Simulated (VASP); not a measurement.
# LiHf4Si4O16 (a cell with a defect) in VASP: a series of runs, part 2 of 2

VASP 6.6.1. The steps go on from the part before.

### Step 3. Single point, PBE

File INCAR:

```
PREC = Accurate ; ENCUT = 650
EDIFF = 1E-6 ; ISMEAR = -1
SIGMA = 0.01 ; LREAL = Auto
LASPH = T ; NELM = 120
ALGO = Normal ; ISIF = 2
LWAVE = F ; LCHARG = F
GGA = PE ; NBANDS = 96
NELECT = 154.0 ; GGA_COMPAT = F
ISYM = -1
```

File KPOINTS:

```
explicit points
1
Reciprocal
  0.25000000   0.25000000   0.25000000 1
```

File POSCAR:

```
LiHf4Si4O16
1.0
    6.6465279200      0.0000000000      0.0000000000
    0.0000000000      6.6465279200      0.0000000000
    0.0000000000      0.0000000000      6.0147349600
Hf Si O Li
4 4 16 1
Direct
   -0.0009803615      0.0015140236     -0.0029278098
    0.4845424617      0.5130856352      0.5041660223
    0.0075102370      0.5061675871      0.2400493138
    0.4989758623     -0.0009185247      0.7549381694
   -0.0058150662      0.4995083207      0.7484557557
    0.4934462082     -0.0010519778      0.2482375383
    0.0128482120     -0.0091586165      0.4985045925
    0.5042136346      0.4973061183      0.0009009541
    0.0031383303      0.8136439153      0.3133491355
    0.4946925733      0.3164297247      0.8161109397
    0.1776264260      0.5079926001      0.5670974736
    0.6836285132      0.0064311774      0.0728512566
    0.3127762382     -0.0032428962      0.0665675217
    0.8102009146      0.4866990764      0.5661928618
    0.0083085486      0.1817481269      0.3207456376
    0.5078120547      0.6849007564      0.8222319076
    0.3176109429      0.5071982004      0.1795580366
    0.8169253278      0.0131673260      0.6665045138
   -0.0120255269      0.6859986229      0.9260803738
    0.4907666137      0.1856691215      0.4296234194
    0.0043230090      0.3165753647      0.9305946209
    0.4985384911      0.8186912122      0.4328411837
    0.1875328013     -0.0099641498      0.6852017632
    0.6857139630      0.4857670108      0.1859919028
    0.7593772359      0.2352416207      0.4406205789
```

Potentials or basis: VASP PAW PBE potentials, release 64 (Hf_pv, Si, O, Li_sv).

Command:

```console
cat potpaw_PBE.64/Hf_pv/POTCAR potpaw_PBE.64/Si/POTCAR potpaw_PBE.64/O/POTCAR potpaw_PBE.64/Li_sv/POTCAR > POTCAR
mpirun -np 1 vasp_std > vasp.out
```

OUTCAR:

```text
PREC = Accurate
   ENCUT = 650
   EDIFF = 1E-6
   ISMEAR = -1
   LREAL = Auto
   LASPH = T
   NELM = 120
   ISIF = 2
   GGA = PE
   NELECT = 154.0
   ISYM = -1

 ion  position               nearest neighbor table
   1  0.999  0.002  0.997-  13 2.13  21 2.13  19 2.14  12 2.15  23 2.26   9 2.28  15 2.29  18 2.33
                             7 3.00   7 3.02   3 3.60   4 3.63   4 3.63   3 3.66
   2  0.485  0.513  0.504-  11 2.08  22 2.08  14 2.20  20 2.22  16 2.23  17 2.25  10 2.29  24 2.34
                            25 2.63   8 2.99   8 3.03   3 3.55   4 3.57   4 3.74   3 3.82
   3  0.008  0.506  0.240-   9 2.09  17 2.09  24 2.17  15 2.21  19 2.24  21 2.25  11 2.27  14 2.36
                            25 2.72   5 2.96   5 3.06   2 3.55   1 3.60   1 3.66   2 3.82
   4  0.499  0.999  0.755-  23 2.11  16 2.13  10 2.14  18 2.18  13 2.25  12 2.27  22 2.28  20 2.32
                             6 2.97  25 3.01   6 3.05   2 3.57   1 3.63   1 3.63   2 3.74
   5  0.994  0.500  0.748-  19 1.64  11 1.64  21 1.64  14 1.64   3 2.96   3 3.06
   6  0.493  0.999  0.248-  13 1.62  22 1.63  12 1.65  20 1.65  25 2.63   4 2.97   4 3.05
   7  0.013  0.991  0.499-  23 1.62   9 1.62  18 1.65  15 1.66  25 2.37   1 3.00   1 3.02
   8  0.504  0.497  0.001-  10 1.64  17 1.64  24 1.64  16 1.65   2 2.99   2 3.03
   9  0.003  0.814  0.313-   7 1.62   3 2.09   1 2.28
[... 180 lines left out ...]
      5     -26.1175      2.00000
      6     -26.0927      2.00000
[... 81 lines left out ...]
     88      10.2171      0.00000
     89      10.3593      0.00000
 [bands above 89 left out]

------------------------ aborting loop because EDIFF is reached ----------------------------------------

  FORCE on cell =-STRESS in cart. coord.  units (eV):
  Direction    XX          YY          ZZ          XY          YZ          ZX
  --------------------------------------------------------------------------------------
  -------------------------------------------------------------------------------------
  Total       -5.7677718     -7.6294343     -9.8753725     -0.6377240      1.1385659      0.4554720
  in kB      -34.7786315    -46.0041231    -59.5467288     -3.8453618      6.8653487      2.7464145
  external PRESSURE =     -46.7764945 kB  Pullay stress =       0.0000000 kB

 VOLUME and BASIS-vectors are now :
 -----------------------------------------------------------------------------
  energy-cutoff  :      650.00
  volume of cell :      265.71
      direct lattice vectors                 reciprocal lattice vectors
     6.646527920  0.000000000  0.000000000     0.150454495  0.000000000  0.000000000
     0.000000000  6.646527920  0.000000000     0.000000000  0.150454495  0.000000000
     0.000000000  0.000000000  6.014734960     0.000000000  0.000000000  0.166258365

 POSITION                                       TOTAL-FORCE (eV/Angst)
 -----------------------------------------------------------------------------------
      6.64001      0.01006      5.99712         0.050303     -0.000316      0.000349
      3.22053      3.41024      3.03242        -0.047018      0.044888     -0.003838
      0.04992      3.36426      1.44383         0.031924      0.030081     -0.032749
      3.31646      6.64042      4.54075        -0.055043     -0.010989      0.005733
      6.60788      3.32000      4.50176        -0.012372      0.014691     -0.020131
      3.27970      6.63954      1.49308        -0.008787      0.020645     -0.006849
[... 17 lines left out ...]
      4.55762      3.22866      1.11869         0.117175      0.019809      0.106758
      5.04722      1.56354      2.65022         0.002971     -0.034994      0.110520
 -----------------------------------------------------------------------------------
    total drift:                                0.005101     -0.010341     -0.003150

  FREE ENERGIE OF THE ION-ELECTRON SYSTEM (eV)
  ---------------------------------------------------
  free  energy   TOTEN  =      -226.0213766942 eV

  energy  without entropy=     -226.0213766942  energy(sigma->0) =     -226.02137669
```

OSZICAR:

```text
N       E                     dE             d eps       ncg     rms          rms(c)
DAV:   1     0.118847001595E+04    0.11885E+04   -0.96807E+04   192   0.189E+03
DAV:   2    -0.169991848062E+03   -0.13585E+04   -0.13172E+04   224   0.442E+02
DAV:   3    -0.256347664582E+03   -0.86356E+02   -0.85926E+02   232   0.107E+02
DAV:   4    -0.259125749354E+03   -0.27781E+01   -0.27692E+01   320   0.161E+01
DAV:   5    -0.259348275849E+03   -0.22253E+00   -0.22248E+00   296   0.249E+00    0.952E+01
DAV:   6    -0.226140580048E+03    0.33208E+02   -0.14501E+02   232   0.383E+01    0.782E+01
DAV:   7    -0.226078314575E+03    0.62265E-01   -0.97584E+00   240   0.102E+01    0.536E+01
DAV:   8    -0.226129914576E+03   -0.51600E-01   -0.16292E+00   232   0.501E+00    0.142E+01
DAV:   9    -0.226021726650E+03    0.10819E+00   -0.61062E-01   224   0.276E+00    0.335E+00
DAV:  10    -0.226020886464E+03    0.84019E-03   -0.27972E-02   240   0.675E-01    0.793E-01
DAV:  11    -0.226021044498E+03   -0.15803E-03   -0.29797E-03   232   0.246E-01    0.305E-01
DAV:  12    -0.226021284140E+03   -0.23964E-03   -0.69319E-04   248   0.100E-01    0.921E-02
DAV:  13    -0.226021357231E+03   -0.73091E-04   -0.13504E-04   240   0.484E-02    0.114E-01
DAV:  14    -0.226021373650E+03   -0.16420E-04   -0.49459E-05   224   0.287E-02    0.126E-02
DAV:  15    -0.226021376229E+03   -0.25784E-05   -0.83602E-06   248   0.100E-02    0.258E-02
DAV:  16    -0.226021376694E+03   -0.46527E-06   -0.11542E-06   120   0.507E-03
   1 F= -.22602138E+03 E0= -.22602138E+03  d E =-.633402E-15
```

stdout:

```text
POSCAR found type information on POSCAR HfSiO Li
 POSCAR found :  4 types and      25 ions
 scaLAPACK will be used
 LDA part: xc-table for (Slater+PW92), standard interpolation
 POSCAR, INCAR and KPOINTS ok, starting setup
 FFT: planning ... GRIDC
 FFT: planning ... GRID_SOFT
 FFT: planning ... GRID
 WAVECAR not read
 entering main loop
 the old and the new charge density differ
 old charge density:   155.00000 new  154.00000
    0.952E+01
```

It took 72 s on 1 thread of AMD EPYC 7R13 (Zen 3), shared host; peak memory 0.36 GiB.

What came out:

```yaml
Free_energy: -226.0214 eV
Largest_force: 0.203 eV/Å
```

Forces in eV/Å, atoms in the order of the input:
```
Hf   0.050  0.000  0.000
Hf  -0.047  0.045 -0.004
Hf   0.032  0.030 -0.033
Hf  -0.055 -0.011  0.006
Si  -0.012  0.015 -0.020
Si  -0.009  0.021 -0.007
Si   0.030 -0.002  0.005
Si   0.010  0.011  0.005
O   -0.005 -0.142 -0.146
O    0.005 -0.129 -0.128
O    0.141 -0.003 -0.146
O    0.099 -0.011 -0.141
O   -0.126  0.008 -0.138
O   -0.105  0.051 -0.077
O   -0.002  0.085 -0.129
O   -0.023  0.112 -0.149
O   -0.142 -0.003  0.137
O   -0.095  0.000  0.102
O    0.010  0.114  0.138
O   -0.004  0.095  0.111
O   -0.007 -0.127  0.127
O    0.003 -0.143  0.132
O    0.132  0.000  0.137
O    0.117  0.020  0.107
Li   0.003 -0.035  0.111
```

Caveat: the cell carries a net charge on a neutralising background, which shifts energy and pressure; the cell is charged against a uniform background, so pressure and absolute levels hang on convention; spin-orbit coupling is left out, which moves the levels of the heavy elements.

### Step 4. Single point, PBE

File INCAR:

```
PREC = Accurate ; ENCUT = 520
EDIFF = 1E-6 ; ISMEAR = -1
SIGMA = 0.01 ; LREAL = Auto
LASPH = True ; NELM = 80
ALGO = Normal ; ISIF = 2
LWAVE = False ; LCHARG = False
GGA = PE ; NELECT = 154.0
NBANDS = 96
```

File KPOINTS:

```
Automatic mesh
0
Gamma
  1 1 1
  0.25 0.25 0.25
```

File POSCAR:

```
LiHf4Si4O16
1.0
    6.6465279200      0.0000000000      0.0000000000
    0.0000000000      6.6465279200      0.0000000000
    0.0000000000      0.0000000000      6.0147349600
Hf Si O Li
4 4 16 1
Direct
   -0.0004125462     -0.0001080263     -0.0062800772
    0.4907917396      0.5071626931      0.5083259729
    0.0139275726      0.5121708719      0.2440755927
    0.4997027079      0.0011472155      0.7513991938
   -0.0058978162      0.4976760859      0.7473652671
    0.4858091381     -0.0087441143      0.2498053547
    0.0054210259     -0.0015143245      0.5001340907
    0.5042971368      0.4995062144     -0.0000857893
    0.0004528680      0.8188905644      0.3145975696
    0.4941091107      0.3171171513      0.8171292721
    0.1807318068      0.5084069518      0.5688061108
    0.6817157852      0.0137166354      0.0818647876
    0.3110123097     -0.0084568967      0.0632724472
    0.8124586348      0.4870385018      0.5624320976
    0.0078221292      0.1859200796      0.3195480786
    0.5103577448      0.6865760672      0.8229441585
    0.3208150219      0.5074466008      0.1812862923
    0.8150572848      0.0059285089      0.6753120507
   -0.0095788359      0.6845268770      0.9268780814
    0.4897363013      0.1815776620      0.4283769804
    0.0038084546      0.3160875912      0.9312940699
    0.4958682247      0.8135243040      0.4342495584
    0.1859628087     -0.0049829024      0.6818973782
    0.6881665217      0.4856367172      0.1822088600
    0.7389757568      0.2352113794      0.3095461417
```

Command:

```console
cat potpaw_PBE.64/Hf_pv/POTCAR potpaw_PBE.64/Si/POTCAR potpaw_PBE.64/O/POTCAR potpaw_PBE.64/Li_sv/POTCAR > POTCAR
mpirun -np 1 vasp_std > vasp.out
```

Run time: 4.8 min. Hardware: 1 thread of AMD EPYC 7R43 (Zen 3), shared host; peak memory 0.33 GiB.

It converged, with:

```
Free energy   : -225.9209 eV
Largest force : 0.215 eV/Å
```

Forces on the atoms (eV/Å):
```
Hf   0.119 -0.079 -0.034
Hf   0.036 -0.017  0.021
Hf  -0.023  0.121 -0.002
Hf  -0.107  0.049  0.000
Si  -0.027  0.033  0.000
Si  -0.068  0.010  0.005
Si   0.033 -0.014  0.010
Si   0.034 -0.008  0.021
O   -0.022 -0.149 -0.112
O   -0.007 -0.150 -0.126
O    0.136 -0.014 -0.151
O    0.114  0.004 -0.118
O   -0.149 -0.008 -0.136
O   -0.124 -0.001 -0.100
O   -0.012  0.109 -0.123
O   -0.026  0.121 -0.141
O   -0.142  0.003  0.162
O   -0.108 -0.005  0.153
O    0.042  0.134  0.145
O    0.016  0.093  0.111
O    0.009 -0.150  0.146
O    0.013 -0.144  0.152
O    0.144  0.032  0.138
O    0.115  0.067  0.070
Li   0.005 -0.037 -0.092
```

Levels at points of the mesh, in eV from the Fermi level:
| k point | band 73 | band 74 | band 75 | band 76 | band 77 | band 78 | band 79 | band 80 | band 81 | band 82 |
| --- | --- | --- | --- | --- | --- | --- | --- | --- | --- | --- |
| (0.25, 0.25, 0.25) | -0.86 | -0.75 | -0.70 | -0.62 | -0.41 | 5.25 | 5.40 | 5.47 | 5.58 | 5.96 |

Caveat: the k points lie up to 1.04 Å⁻¹ apart; the cell carries a net charge on a neutralising background, which shifts energy and pressure; the cell is charged against a uniform background, so pressure and absolute levels hang on convention; the cutoff is under 1.25 times the usual one of these potentials, so pressure, stress and relaxed cells hold a basis-set (Pulay) error; spin-orbit coupling is left out, which moves the levels of the heavy elements.

### Step 5. Single point, PBE

File INCAR:

```
PREC = Accurate ; ENCUT = 520
EDIFF = 1E-6 ; ISMEAR = -1
SIGMA = 0.01 ; LREAL = Auto
LASPH = T ; NELM = 100
ALGO = Normal ; ISIF = 2
LWAVE = F ; LCHARG = F
GGA = PE ; NBANDS = 96
NELECT = 154.0
```

KPOINTS is that of step 4.

File POSCAR:

```
LiHf4Si4O16
1.0
    6.6465279200      0.0000000000      0.0000000000
    0.0000000000      6.6465279200      0.0000000000
    0.0000000000      0.0000000000      6.0147349600
Hf Si O Li
4 4 16 1
Direct
   -0.0009803615      0.0015140236     -0.0029278098
    0.4845424617      0.5130856352      0.5041660223
    0.0075102370      0.5061675871      0.2400493138
    0.4989758623     -0.0009185247      0.7549381694
   -0.0058150662      0.4995083207      0.7484557557
    0.4934462082     -0.0010519778      0.2482375383
    0.0128482120     -0.0091586165      0.4985045925
    0.5042136346      0.4973061183      0.0009009541
    0.0031383303      0.8136439153      0.3133491355
    0.4946925733      0.3164297247      0.8161109397
    0.1776264260      0.5079926001      0.5670974736
    0.6836285132      0.0064311774      0.0728512566
    0.3127762382     -0.0032428962      0.0665675217
    0.8102009146      0.4866990764      0.5661928618
    0.0083085486      0.1817481269      0.3207456376
    0.5078120547      0.6849007564      0.8222319076
    0.3176109429      0.5071982004      0.1795580366
    0.8169253278      0.0131673260      0.6665045138
   -0.0120255269      0.6859986229      0.9260803738
    0.4907666137      0.1856691215      0.4296234194
    0.0043230090      0.3165753647      0.9305946209
    0.4985384911      0.8186912122      0.4328411837
    0.1875328013     -0.0099641498      0.6852017632
    0.6857139630      0.4857670108      0.1859919028
    0.7593772359      0.2352416207      0.4406205789
```

Command:

```console
cat potpaw_PBE.64/Hf_pv/POTCAR potpaw_PBE.64/Si/POTCAR potpaw_PBE.64/O/POTCAR potpaw_PBE.64/Li_sv/POTCAR > POTCAR
mpirun -np 1 vasp_std > vasp.out
```

Wall time 2.9 min (1 thread of AMD EPYC 7R43 (Zen 3), shared host); peak memory 0.33 GiB.

The run converged. Its results:

| Item | Value |
| --- | --- |
| Free energy | -225.9228 eV |
| Largest force | 0.215 eV/Å |

Forces in eV/Å, atoms in the order of the input:
```
Hf   0.094 -0.046 -0.011
Hf   0.019 -0.016 -0.005
Hf  -0.037  0.093 -0.025
Hf  -0.113  0.049  0.005
Si  -0.034  0.035 -0.021
Si  -0.037  0.038 -0.012
Si   0.052 -0.027  0.003
Si   0.030 -0.015  0.006
O   -0.016 -0.158 -0.132
O   -0.005 -0.154 -0.119
O    0.137 -0.009 -0.165
O    0.106 -0.016 -0.152
O   -0.149 -0.002 -0.136
O   -0.107  0.042 -0.074
O    0.002  0.090 -0.132
O   -0.039  0.114 -0.154
O   -0.143  0.010  0.149
O   -0.117  0.004  0.122
O    0.031  0.135  0.133
O    0.012  0.103  0.102
O    0.005 -0.138  0.139
O    0.015 -0.147  0.144
O    0.156  0.016  0.136
O    0.140  0.030  0.090
Li  -0.001 -0.033  0.108
```

Levels at points of the mesh, in eV from the Fermi level:
```csv
k point,band 75,band 76,band 77,band 78,band 79,band 80
"(0.25, 0.25, 0.25)",-0.56,-0.53,-0.27,5.37,5.53,5.60
```

Caveat: the k points lie up to 1.04 Å⁻¹ apart; the cell carries a net charge on a neutralising background, which shifts energy and pressure; the cell is charged against a uniform background, so pressure and absolute levels hang on convention; the cutoff is under 1.25 times the usual one of these potentials, so pressure, stress and relaxed cells hold a basis-set (Pulay) error; spin-orbit coupling is left out, which moves the levels of the heavy elements.
